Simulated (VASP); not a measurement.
# Gap of CaB6, level by level, part 5 of 6

Aim: compute the gap of CaB6 from the cheapest level upwards and hold each value against experiment. LASPH is on for some levels and off for others; the table marks which. The start is a cell from a database of measured crystal structures.

VASP 6.6.1, plane waves and PAW; the level of theory is named at each step.

So far, least gap on mesh and path (eV): step 2 (bands, level LDA) 0.0806; step 5 (bands, level r2SCAN) 0.290; step 6 (bands, level TB-mBJ) 0.450; step 7 (bands, level AM05) 0.150; step 9 (bands, level HSE06) 0.790.

The database entry behind the starting cell differs from later determinations by our own check (0.1 to 0.3 % short, old inner coordinate), so it need not match the best structure at ambient conditions.

### Step 10. Dielectric constant for the exchange share

This step: PBE; plane waves and PAW (Ca_sv, B) (VASP 6.6.1).

The share of exact exchange of the next level is the inverse of the dielectric constant, which this PBE response run supplies.

INCAR reads:

```
SYSTEM = CaB6
PREC = Accurate
ENCUT = 420
EDIFF = 1E-08
NELM = 100
ISMEAR = 0
SIGMA = 0.01
LREAL = .FALSE.
ALGO = Normal
GGA = PE
NBANDS = 21
LORBIT = 11
LWAVE = .FALSE.
LCHARG = .FALSE.
KPAR = 8
LEPSILON = .TRUE.
```

POSCAR reads:

```
CaB6
1.0
    4.1450000000      0.0000000000      0.0000000000
    0.0000000000      4.1450000000      0.0000000000
    0.0000000000      0.0000000000      4.1450000000
Ca B
1 6
Direct
    0.5000000000      0.5000000000      0.5000000000
    0.0000000000      0.0000000000      0.2930000000
    0.0000000000      0.0000000000      0.7070000000
    0.2930000000      0.0000000000      0.0000000000
    0.7070000000      0.0000000000      0.0000000000
    0.0000000000      0.2930000000      0.0000000000
    0.0000000000      0.7070000000      0.0000000000
```

KPOINTS reads:

```
Automatic mesh
0
Gamma
10 10 10
0 0 0
```

The projector-augmented-wave data sets are Ca_sv and B (PBE family, release 64).

The run is started by

```sh
> mpirun -np 8 vasp_std
```

Numbers of over 12 decimals in the logs are rounded to 6 here.

The log of the run:

```text
[... set-up lines as in an earlier step ...]
 entering main loop
       N       E                     dE             d eps       ncg     rms          rms(c)
DAV:   1     0.127160148190E+03    0.12716E+03   -0.11910E+04  2352   0.106E+03
DAV:   2    -0.433001987698E+02   -0.17046E+03   -0.16446E+03  3016   0.275E+02
DAV:   3    -0.504870920124E+02   -0.71869E+01   -0.71627E+01  4099   0.504E+01
DAV:   4    -0.506099026649E+02   -0.12281E+00   -0.12259E+00  3265   0.541E+00
DAV:   5    -0.506143963585E+02   -0.44937E-02   -0.44933E-02  3618   0.786E-01    0.104E+01
DAV:   6    -0.457333196744E+02    0.48811E+01   -0.68338E+00  3148   0.139E+01    0.528E+00
DAV:   7    -0.449290023794E+02    0.80432E+00   -0.52891E+00  3280   0.103E+01    0.157E+00
DAV:   8    -0.449703246492E+02   -0.41322E-01   -0.10815E+00  3136   0.580E+00    0.929E-01
DAV:   9    -0.449170408756E+02    0.53284E-01   -0.14614E-01  3147   0.206E+00    0.201E-01
DAV:  10    -0.449166102779E+02    0.43060E-03   -0.30695E-02  3505   0.829E-01    0.139E-01
DAV:  11    -0.449167625303E+02   -0.15225E-03   -0.28216E-03  2822   0.306E-01    0.495E-02
DAV:  12    -0.449168079654E+02   -0.45435E-04   -0.13546E-04  3351   0.685E-02    0.298E-02
DAV:  13    -0.449167741152E+02    0.33850E-04   -0.23510E-04  3145   0.804E-02    0.530E-03
DAV:  14    -0.449167739147E+02    0.20052E-06   -0.14224E-05  3063   0.244E-02    0.202E-03
DAV:  15    -0.449167738119E+02    0.10287E-06   -0.43632E-07  3139   0.351E-03    0.105E-03
DAV:  16    -0.449167738541E+02   -0.42235E-07   -0.10551E-07  3325   0.174E-03    0.462E-04
DAV:  17    -0.449167738095E+02    0.44641E-07   -0.25326E-08  2936   0.938E-04    0.141E-04
DAV:  18    -0.449167738226E+02   -0.13166E-07   -0.22194E-09  1716   0.310E-04    0.317E-05
DAV:  19    -0.449167738267E+02   -0.40377E-08   -0.37474E-10  1646   0.110E-04
   1 F= -.44916774E+02 E0= -.44916774E+02  d E =-.574102E-15
 Linear response reoptimize wavefunctions to high precision
DAV:   1    -0.449167738299E+02   -0.32915E-08   -0.16838E-10  1676   0.707E-05
DAV:   2    -0.449167738299E+02    0.20464E-10   -0.63823E-11  1631   0.355E-05
 Linear response G [H, r] |phi>, progress :
  Direction:   1
       N       E                     dE             d eps       ncg     rms
RMM:   1    -0.110068701706E+03   -0.11007E+03    0.69052E+02  4729   0.143E+02
RMM:   2    -0.968565445359E+02    0.13212E+02   -0.19567E+01  4272   0.267E+01
RMM:   3    -0.975797261581E+02   -0.72318E+00   -0.46371E+00  5101   0.802E+00
RMM:   4    -0.977280498390E+02   -0.14832E+00   -0.10971E+00  5442   0.308E+00
RMM:   5    -0.977643361059E+02   -0.36286E-01   -0.24674E-01  5368   0.135E+00
RMM:   6    -0.977718571805E+02   -0.75211E-02   -0.67784E-02  5565   0.660E-01
RMM:   7    -0.977739147387E+02   -0.20576E-02   -0.21198E-02  5610   0.312E-01
RMM:   8    -0.977743994389E+02   -0.48470E-03   -0.55011E-03  5533   0.140E-01
RMM:   9    -0.977745059123E+02   -0.10647E-03   -0.50420E-04  5507   0.677E-02
RMM:  10    -0.977745312532E+02   -0.25341E-04   -0.66607E-04  5466   0.356E-02
RMM:  11    -0.977745391667E+02   -0.79135E-05   -0.11420E-04  5378   0.194E-02
RMM:  12    -0.977745421436E+02   -0.29769E-05   -0.17192E-06  5256   0.106E-02
RMM:  13    -0.977745423150E+02   -0.17143E-06   -0.19068E-04  5187   0.643E-03
RMM:  14    -0.977745426389E+02   -0.32390E-06    0.56676E-05  5115   0.443E-03
RMM:  15    -0.977745425069E+02    0.13203E-06    0.57407E-05  4962   0.340E-03
RMM:  16    -0.977745428381E+02   -0.33116E-06    0.35453E-05  4837   0.288E-03
RMM:  17    -0.977745428190E+02    0.19060E-07   -0.10963E-06  4702   0.259E-03
RMM:  18    -0.977745427484E+02    0.70596E-07    0.35350E-05  4514   0.243E-03
RMM:  19    -0.977745428154E+02   -0.66993E-07   -0.38442E-05  4376   0.234E-03
RMM:  20    -0.977745428124E+02    0.29645E-08    0.17092E-05  4237   0.229E-03
RMM:  21    -0.977745427140E+02    0.98404E-07   -0.46673E-06  4174   0.226E-03
 Linear response G [H, r] |phi>, progress :
  Direction:   2
       N       E                     dE             d eps       ncg     rms
RMM:   1    -0.117117775740E+03   -0.11712E+03    0.56770E+02  4727   0.140E+02
RMM:   2    -0.954207001283E+02    0.21697E+02   -0.22761E+01  4321   0.272E+01
RMM:   3    -0.960626096816E+02   -0.64191E+00   -0.51369E+00  5222   0.787E+00
RMM:   4    -0.961577933776E+02   -0.95184E-01   -0.10890E+00  5529   0.291E+00
RMM:   5    -0.961852280841E+02   -0.27435E-01   -0.22091E-01  5520   0.124E+00
RMM:   6    -0.961950486776E+02   -0.98206E-02   -0.10136E-01  5626   0.579E-01
RMM:   7    -0.961858075828E+02    0.92411E-02   -0.71871E-03  5685   0.286E-01
RMM:   8    -0.961922015266E+02   -0.63939E-02   -0.12693E-02  5602   0.137E-01
RMM:   9    -0.961922702341E+02   -0.68708E-04    0.10978E-03  5560   0.658E-02
RMM:  10    -0.961930577366E+02   -0.78750E-03   -0.48789E-03  5490   0.333E-02
RMM:  11    -0.961925326024E+02    0.52513E-03    0.34054E-03  5436   0.179E-02
RMM:  12    -0.961927621785E+02   -0.22958E-03   -0.44274E-04  5357   0.106E-02
RMM:  13    -0.961926662780E+02    0.95900E-04    0.17809E-03  5297   0.663E-03
RMM:  14    -0.961926931488E+02   -0.26871E-04    0.74980E-04  5198   0.460E-03
RMM:  15    -0.961926283630E+02    0.64786E-04    0.15682E-03  5057   0.348E-03
RMM:  16    -0.961926788672E+02   -0.50504E-04    0.82110E-04  4918   0.290E-03
RMM:  17    -0.961926434876E+02    0.35380E-04    0.12374E-03  4750   0.258E-03
RMM:  18    -0.961926663200E+02   -0.22832E-04    0.10046E-03  4591   0.241E-03
RMM:  19    -0.961926777436E+02   -0.11424E-04    0.88974E-04  4427   0.231E-03
RMM:  20    -0.961926817008E+02   -0.39572E-05    0.76810E-04  4312   0.225E-03
RMM:  21    -0.961926699464E+02    0.11754E-04    0.94669E-04  4222   0.222E-03
 Linear response G [H, r] |phi>, progress :
  Direction:   3
       N       E                     dE             d eps       ncg     rms
RMM:   1    -0.100032116623E+03   -0.10003E+03    0.74418E+02  4716   0.136E+02
RMM:   2    -0.108054645471E+03   -0.80225E+01   -0.19171E+01  4075   0.258E+01
RMM:   3    -0.108606547135E+03   -0.55190E+00   -0.41203E+00  4887   0.669E+00
RMM:   4    -0.108675281552E+03   -0.68734E-01   -0.92252E-01  5193   0.236E+00
RMM:   5    -0.108695084428E+03   -0.19803E-01   -0.18052E-01  5150   0.102E+00
RMM:   6    -0.108698913597E+03   -0.38292E-02   -0.38326E-02  5325   0.495E-01
RMM:   7    -0.108699858820E+03   -0.94522E-03   -0.60340E-02  5355   0.226E-01
RMM:   8    -0.108701918844E+03   -0.20600E-02   -0.14224E-02  5107   0.102E-01
RMM:   9    -0.108702463570E+03   -0.54473E-03   -0.55307E-03  5030   0.538E-02
RMM:  10    -0.108702563985E+03   -0.10041E-03    0.81577E-04  4927   0.301E-02
[...]
RMM:   6    -0.123374408889E+01   -0.16640E-04   -0.10083E-04  5415   0.221E-02
RMM:   7    -0.123374779594E+01   -0.37070E-05   -0.49988E-05  5287   0.978E-03
RMM:   8    -0.123374865144E+01   -0.85550E-06    0.71688E-06  5219   0.446E-03
RMM:   9    -0.123374894408E+01   -0.29263E-06   -0.14380E-05  5154   0.224E-03
RMM:  10    -0.123374904112E+01   -0.97042E-07    0.43414E-06  5117   0.116E-03
RMM:  11    -0.123374907882E+01   -0.37704E-07   -0.43497E-06  4915   0.665E-04
RMM:  12    -0.123374909183E+01   -0.13005E-07    0.40029E-06  4618   0.415E-04
RMM:  13    -0.123374909509E+01   -0.32629E-08   -0.16919E-06  4143   0.296E-04
RMM:  14    -0.123374910016E+01   -0.50715E-08    0.11654E-06  3638   0.237E-04
RMM:  15    -0.123374910015E+01    0.11004E-10   -0.95188E-07  3275   0.209E-04
RMM:  16    -0.123374910072E+01   -0.56992E-09    0.46354E-07  3043   0.195E-04
RMM:  17    -0.123374909968E+01    0.10426E-08   -0.36483E-07  2912   0.188E-04
RMM:  18    -0.123374910071E+01   -0.10344E-08    0.57392E-08  2821   0.184E-04
 change of polarisation eV/A/(eV/A) component  2 :     0.138     2.467    -0.301
 dielectric tensor                  component  2 :     0.351     7.270    -0.765
 Linear response to external field (no local field effect), progress :
  Direction:   3
       N       E                     dE             d eps       ncg     rms          rms(c)
RMM:   1    -0.212345868533E+01   -0.21235E+01   -0.10721E+01  4970   0.593E+00
RMM:   2    -0.221179236061E+01   -0.88334E-01   -0.13376E-01  4323   0.122E+00
RMM:   3    -0.222023310306E+01   -0.84407E-02   -0.42785E-02  5026   0.437E-01
RMM:   4    -0.222165031452E+01   -0.14172E-02   -0.66511E-03  5123   0.149E-01
RMM:   5    -0.222188524236E+01   -0.23493E-03   -0.14204E-03  5138   0.620E-02
RMM:   6    -0.222192656018E+01   -0.41318E-04   -0.38596E-04  4913   0.262E-02
RMM:   7    -0.222193692761E+01   -0.10367E-04   -0.25267E-04  4659   0.119E-02
RMM:   8    -0.222193922429E+01   -0.22967E-05   -0.32313E-06  4552   0.574E-03
RMM:   9    -0.222194017062E+01   -0.94633E-06   -0.86371E-05  4464   0.293E-03
RMM:  10    -0.222194043617E+01   -0.26555E-06   -0.74474E-06  4383   0.157E-03
RMM:  11    -0.222194058998E+01   -0.15380E-06   -0.34206E-05  4199   0.911E-04
RMM:  12    -0.222194062852E+01   -0.38548E-07   -0.32756E-07  3913   0.566E-04
RMM:  13    -0.222194065107E+01   -0.22543E-07   -0.12876E-05  3582   0.401E-04
RMM:  14    -0.222194066292E+01   -0.11851E-07    0.74826E-07  3306   0.309E-04
RMM:  15    -0.222194066668E+01   -0.37599E-08   -0.43514E-06  3001   0.262E-04
RMM:  16    -0.222194067029E+01   -0.36157E-08    0.63550E-08  2794   0.236E-04
 change of polarisation eV/A/(eV/A) component  3 :    -0.045    -0.301     4.444
 dielectric tensor                  component  3 :    -0.114    -0.765    12.292
 Linear response to external field, progress :
  Direction:   1
       N       E                     dE             d eps       ncg     rms          rms(c)
RMM:   1    -0.139735887709E+01   -0.13974E+01   -0.62387E+00 11039   0.562E+00
RMM:   2    -0.145758506366E+01   -0.60226E-01   -0.89621E-02  9825   0.119E+00    0.169E+00
RMM:   3    -0.133439286734E+01    0.12319E+00   -0.37205E-01 10035   0.226E+00    0.782E-01
RMM:   4    -0.135451425918E+01   -0.20121E-01   -0.89532E-02 10698   0.116E+00    0.360E-01
RMM:   5    -0.138541610628E+01   -0.30902E-01   -0.16329E-02 10618   0.633E-01    0.905E-02
RMM:   6    -0.139239553586E+01   -0.69794E-02   -0.72009E-03 10903   0.315E-01    0.683E-02
RMM:   7    -0.139236110199E+01    0.34434E-04   -0.19187E-03 10675   0.164E-01    0.964E-03
RMM:   8    -0.139281432358E+01   -0.45322E-03   -0.47970E-04 11945   0.558E-02    0.559E-03
RMM:   9    -0.139299821690E+01   -0.18389E-03   -0.15206E-04 12085   0.234E-02    0.211E-03
RMM:  10    -0.139293853690E+01    0.59680E-04   -0.42690E-05 12106   0.105E-02    0.653E-04
RMM:  11    -0.139295142018E+01   -0.12883E-04   -0.16626E-05 12542   0.494E-03    0.338E-04
RMM:  12    -0.139295721215E+01   -0.57920E-05   -0.87854E-06 12240   0.248E-03    0.273E-04
RMM:  13    -0.139295283914E+01    0.43730E-05   -0.43198E-06 11868   0.136E-03    0.756E-05
RMM:  14    -0.139295365936E+01   -0.82022E-06   -0.20652E-06 12180   0.771E-04    0.211E-05
RMM:  15    -0.139295454261E+01   -0.88324E-06   -0.11339E-06 10921   0.459E-04    0.180E-05
RMM:  16    -0.139295407714E+01    0.46547E-06   -0.60662E-07  9611   0.310E-04    0.884E-06
 change of polarisation eV/A/(eV/A) component  1 :     2.624    -0.008    -0.128
 dielectric tensor                  component  1 :     7.666    -0.020    -0.325
 Linear response to external field, progress :
  Direction:   2
       N       E                     dE             d eps       ncg     rms          rms(c)
RMM:   1    -0.139741871354E+01   -0.13974E+01   -0.62393E+00 11039   0.562E+00
RMM:   2    -0.145760373063E+01   -0.60185E-01   -0.89554E-02  9823   0.119E+00    0.169E+00
RMM:   3    -0.133440082135E+01    0.12320E+00   -0.37194E-01 10031   0.226E+00    0.782E-01
RMM:   4    -0.135451560944E+01   -0.20115E-01   -0.89611E-02 10684   0.116E+00    0.360E-01
RMM:   5    -0.138540950440E+01   -0.30894E-01   -0.16309E-02 10614   0.632E-01    0.904E-02
RMM:   6    -0.139240175328E+01   -0.69922E-02   -0.72066E-03 10903   0.315E-01    0.683E-02
RMM:   7    -0.139236290212E+01    0.38851E-04   -0.19546E-03 10660   0.164E-01    0.964E-03
RMM:   8    -0.139281290670E+01   -0.45000E-03   -0.39827E-04 11951   0.560E-02    0.565E-03
RMM:   9    -0.139299741389E+01   -0.18451E-03   -0.14178E-04 12070   0.236E-02    0.213E-03
RMM:  10    -0.139293869188E+01    0.58722E-04   -0.17707E-05 12095   0.106E-02    0.646E-04
RMM:  11    -0.139295153182E+01   -0.12840E-04   -0.11109E-05 12548   0.498E-03    0.336E-04
RMM:  12    -0.139295694815E+01   -0.54163E-05    0.94435E-07 12211   0.251E-03    0.274E-04
RMM:  13    -0.139295283585E+01    0.41123E-05   -0.33641E-06 11895   0.138E-03    0.729E-05
RMM:  14    -0.139295371895E+01   -0.88310E-06    0.23301E-06 12203   0.781E-04    0.200E-05
RMM:  15    -0.139295462948E+01   -0.91053E-06   -0.71657E-07 10902   0.465E-04    0.208E-05
RMM:  16    -0.139295411201E+01    0.51747E-06    0.10405E-06  9599   0.315E-04    0.799E-06
 change of polarisation eV/A/(eV/A) component  2 :    -0.008     2.624    -0.128
 dielectric tensor                  component  2 :    -0.020     7.666    -0.325
 Linear response to external field, progress :
  Direction:   3
       N       E                     dE             d eps       ncg     rms          rms(c)
RMM:   1    -0.139748434595E+01   -0.13975E+01   -0.62400E+00 11040   0.562E+00
RMM:   2    -0.145760127444E+01   -0.60117E-01   -0.89600E-02  9829   0.119E+00    0.169E+00
RMM:   3    -0.133440269604E+01    0.12320E+00   -0.37201E-01 10041   0.226E+00    0.782E-01
RMM:   4    -0.135450800092E+01   -0.20105E-01   -0.89509E-02 10701   0.116E+00    0.360E-01
RMM:   5    -0.138540180118E+01   -0.30894E-01   -0.16270E-02 10619   0.632E-01    0.902E-02
RMM:   6    -0.139239110867E+01   -0.69893E-02   -0.71497E-03 10911   0.313E-01    0.678E-02
RMM:   7    -0.139236408751E+01    0.27021E-04   -0.19575E-03 10669   0.163E-01    0.965E-03
RMM:   8    -0.139281432675E+01   -0.45024E-03   -0.48832E-04 11945   0.558E-02    0.560E-03
RMM:   9    -0.139299892162E+01   -0.18459E-03   -0.17945E-04 12069   0.235E-02    0.213E-03
RMM:  10    -0.139293801722E+01    0.60904E-04   -0.32285E-05 12090   0.106E-02    0.648E-04
RMM:  11    -0.139295139118E+01   -0.13374E-04   -0.25570E-05 12545   0.496E-03    0.333E-04
RMM:  12    -0.139295681420E+01   -0.54230E-05   -0.60907E-06 12240   0.249E-03    0.267E-04
RMM:  13    -0.139295276583E+01    0.40484E-05   -0.92105E-06 11933   0.136E-03    0.750E-05
RMM:  14    -0.139295360989E+01   -0.84407E-06   -0.14122E-06 12221   0.774E-04    0.195E-05
RMM:  15    -0.139295450386E+01   -0.89397E-06   -0.38974E-06 10848   0.460E-04    0.212E-05
RMM:  16    -0.139295402078E+01    0.48308E-06   -0.25320E-07  9587   0.313E-04    0.745E-06
 change of polarisation eV/A/(eV/A) component  3 :    -0.048    -0.087     2.624
 dielectric tensor                  component  3 :    -0.123    -0.221     7.666
 Born effective charges drift removed
```

Elapsed: 2 min, on 8 MPI ranks of AMD EPYC 9R45, shared host; peak memory 3.9 GiB; 16 min of CPU time.

Parts of OUTCAR (step 10):

```text
   k-points           NKPTS =     56   k-points in BZ     NKDIM =     56   number of bands    NBANDS=     21

   NELECT =      28.0000    total number of electrons

  Total        1.0947501      1.0947501      1.0947501     -0.0000000      0.0000000     -0.0000000
  in kB       24.6292944     24.6292944     24.6292944     -0.0000000      0.0000000     -0.0000000
  external PRESSURE =      24.6292944 kB  Pullay stress =       0.0000000 kB

 POSITION                                       TOTAL-FORCE (eV/Angst)
 -----------------------------------------------------------------------------------
      2.07250      2.07250      2.07250         0.000000      0.000000     -0.000000
      0.00000      0.00000      1.21448         0.000000      0.000000      1.398138
      0.00000      0.00000      2.93052        -0.000000     -0.000000     -1.398138
      1.21448      0.00000      0.00000         1.398138      0.000000     -0.000000
      2.93052      0.00000      0.00000        -1.398138     -0.000000     -0.000000
      0.00000      1.21448      0.00000         0.000000      1.398138     -0.000000
      0.00000      2.93052      0.00000         0.000000     -1.398138     -0.000000
 -----------------------------------------------------------------------------------
    total drift:                                0.000000      0.000000      0.000000

 MACROSCOPIC STATIC DIELECTRIC TENSOR (including local field effects in DFT)
 ------------------------------------------------------
           7.666278    -0.000000    -0.000000
          -0.000000     7.666278    -0.000000
           0.000000    -0.000000     7.666278
 ------------------------------------------------------

 PIEZOELECTRIC TENSOR (including local field effects)  for field in x, y, z        (C/m^2)
          XX          YY          ZZ          XY          YZ          ZX
  --------------------------------------------------------------------------------
  x     0.00000     0.00000     0.00000     0.00000     0.00000     0.00000
  y     0.00000     0.00000     0.00000     0.00000     0.00000     0.00000
  z     0.00000     0.00000     0.00000     0.00000     0.00000     0.00000

 BORN EFFECTIVE CHARGES (including local field effects) (in |e|, cummulative output)
 ---------------------------------------------------------------------------------
 ion    1
    1     2.99072     0.00000     0.00000
    2     0.00000     2.99072    -0.00000
    3     0.00000     0.00000     2.99072
 ion    2
    1    -0.66919    -0.00000     0.00000
    2     0.00000    -0.66919     0.00000
    3     0.00000    -0.00000    -0.15697
 ion    3
    1    -0.66919    -0.00000     0.00000
    2     0.00000    -0.66919     0.00000
    3     0.00000    -0.00000    -0.15697
 ion    4
    1    -0.15697    -0.00000     0.00000
    2     0.00000    -0.66919     0.00000
    3     0.00000    -0.00000    -0.66919
 ion    5
    1    -0.15697    -0.00000     0.00000
    2     0.00000    -0.66919     0.00000
    3     0.00000    -0.00000    -0.66919
 ion    6
    1    -0.66919     0.00000     0.00000
    2    -0.00000    -0.15697     0.00000
    3     0.00000     0.00000    -0.66919
 ion    7
    1    -0.66919     0.00000     0.00000
    2    -0.00000    -0.15697     0.00000
    3     0.00000     0.00000    -0.66919

[... 6 parts as in an earlier step ...]

[... 4 further parts left out ...]
```

Energies printed during the response cycles are not total energies of the cell. With a direct gap this small, the dielectric response converges slowly with the mesh, so tensor and charges are uncertain; a mesh that holds the point of the least gap tends to give too large a tensor.

Numbers from this step:

```
irreducible k-points           : 56
Fermi energy                   : 4.633 eV
pressure                       : 2.463 GPa
gap on the k-mesh              : 0.1981 eV
least direct gap on the k-mesh : 0.1981 eV
```

Electronic dielectric tensor with local fields:

```
7.67 0.00 0.00
0.00 7.67 0.00
0.00 0.00 7.67
```

Born effective charge (e), principal values of the symmetric part by kind of site:

| atom | atoms with these values | low | middle | high | mean |
| --- | --- | --- | --- | --- | --- |
| Ca1 | 1 | 2.99 | 2.99 | 2.99 | 2.99 |
| B2 | 6 | -0.67 | -0.67 | -0.16 | -0.50 |

In full for B2:

```
-0.67  0.00  0.00
 0.00 -0.67  0.00
 0.00  0.00 -0.16
```

Force by atom:

| atom | x (eV/Å) | y (eV/Å) | z (eV/Å) | size |
| --- | --- | --- | --- | --- |
| Ca1 | 0.00 | 0.00 | 0.00 | 0.00 |
| B2 | 0.00 | 0.00 | 1.40 | 1.40 |
| B3 | 0.00 | 0.00 | -1.40 | 1.40 |
| B4 | 1.40 | 0.00 | 0.00 | 1.40 |
| B5 | -1.40 | 0.00 | 0.00 | 1.40 |
| B6 | 0.00 | 1.40 | 0.00 | 1.40 |
| B7 | 0.00 | -1.40 | 0.00 | 1.40 |

The Born charges sum to zero; the printed set may have that rule imposed, so this is no test.

(Part 5 of 6 ends here.)

[Lines on the potential files, build, host, timing and source positions are cut from VASP's logs without a mark.]

[Logs are printed without paths, hosts, clocks, repeated set-up lines and the standing remarks that a program may print on its own settings, such as how far it seeks lower states.]

[Hosts, paths, dates, database ids (printed as entryN), source tags and the programs' standing remarks are cut or masked in the printed files.]

[A measured line is paired with the nearest computed mode of its activity, which favours agreement.]

[In band tables of VASP the shares of atoms and orbitals are scaled to a sum of 1 inside the atoms' spheres.]
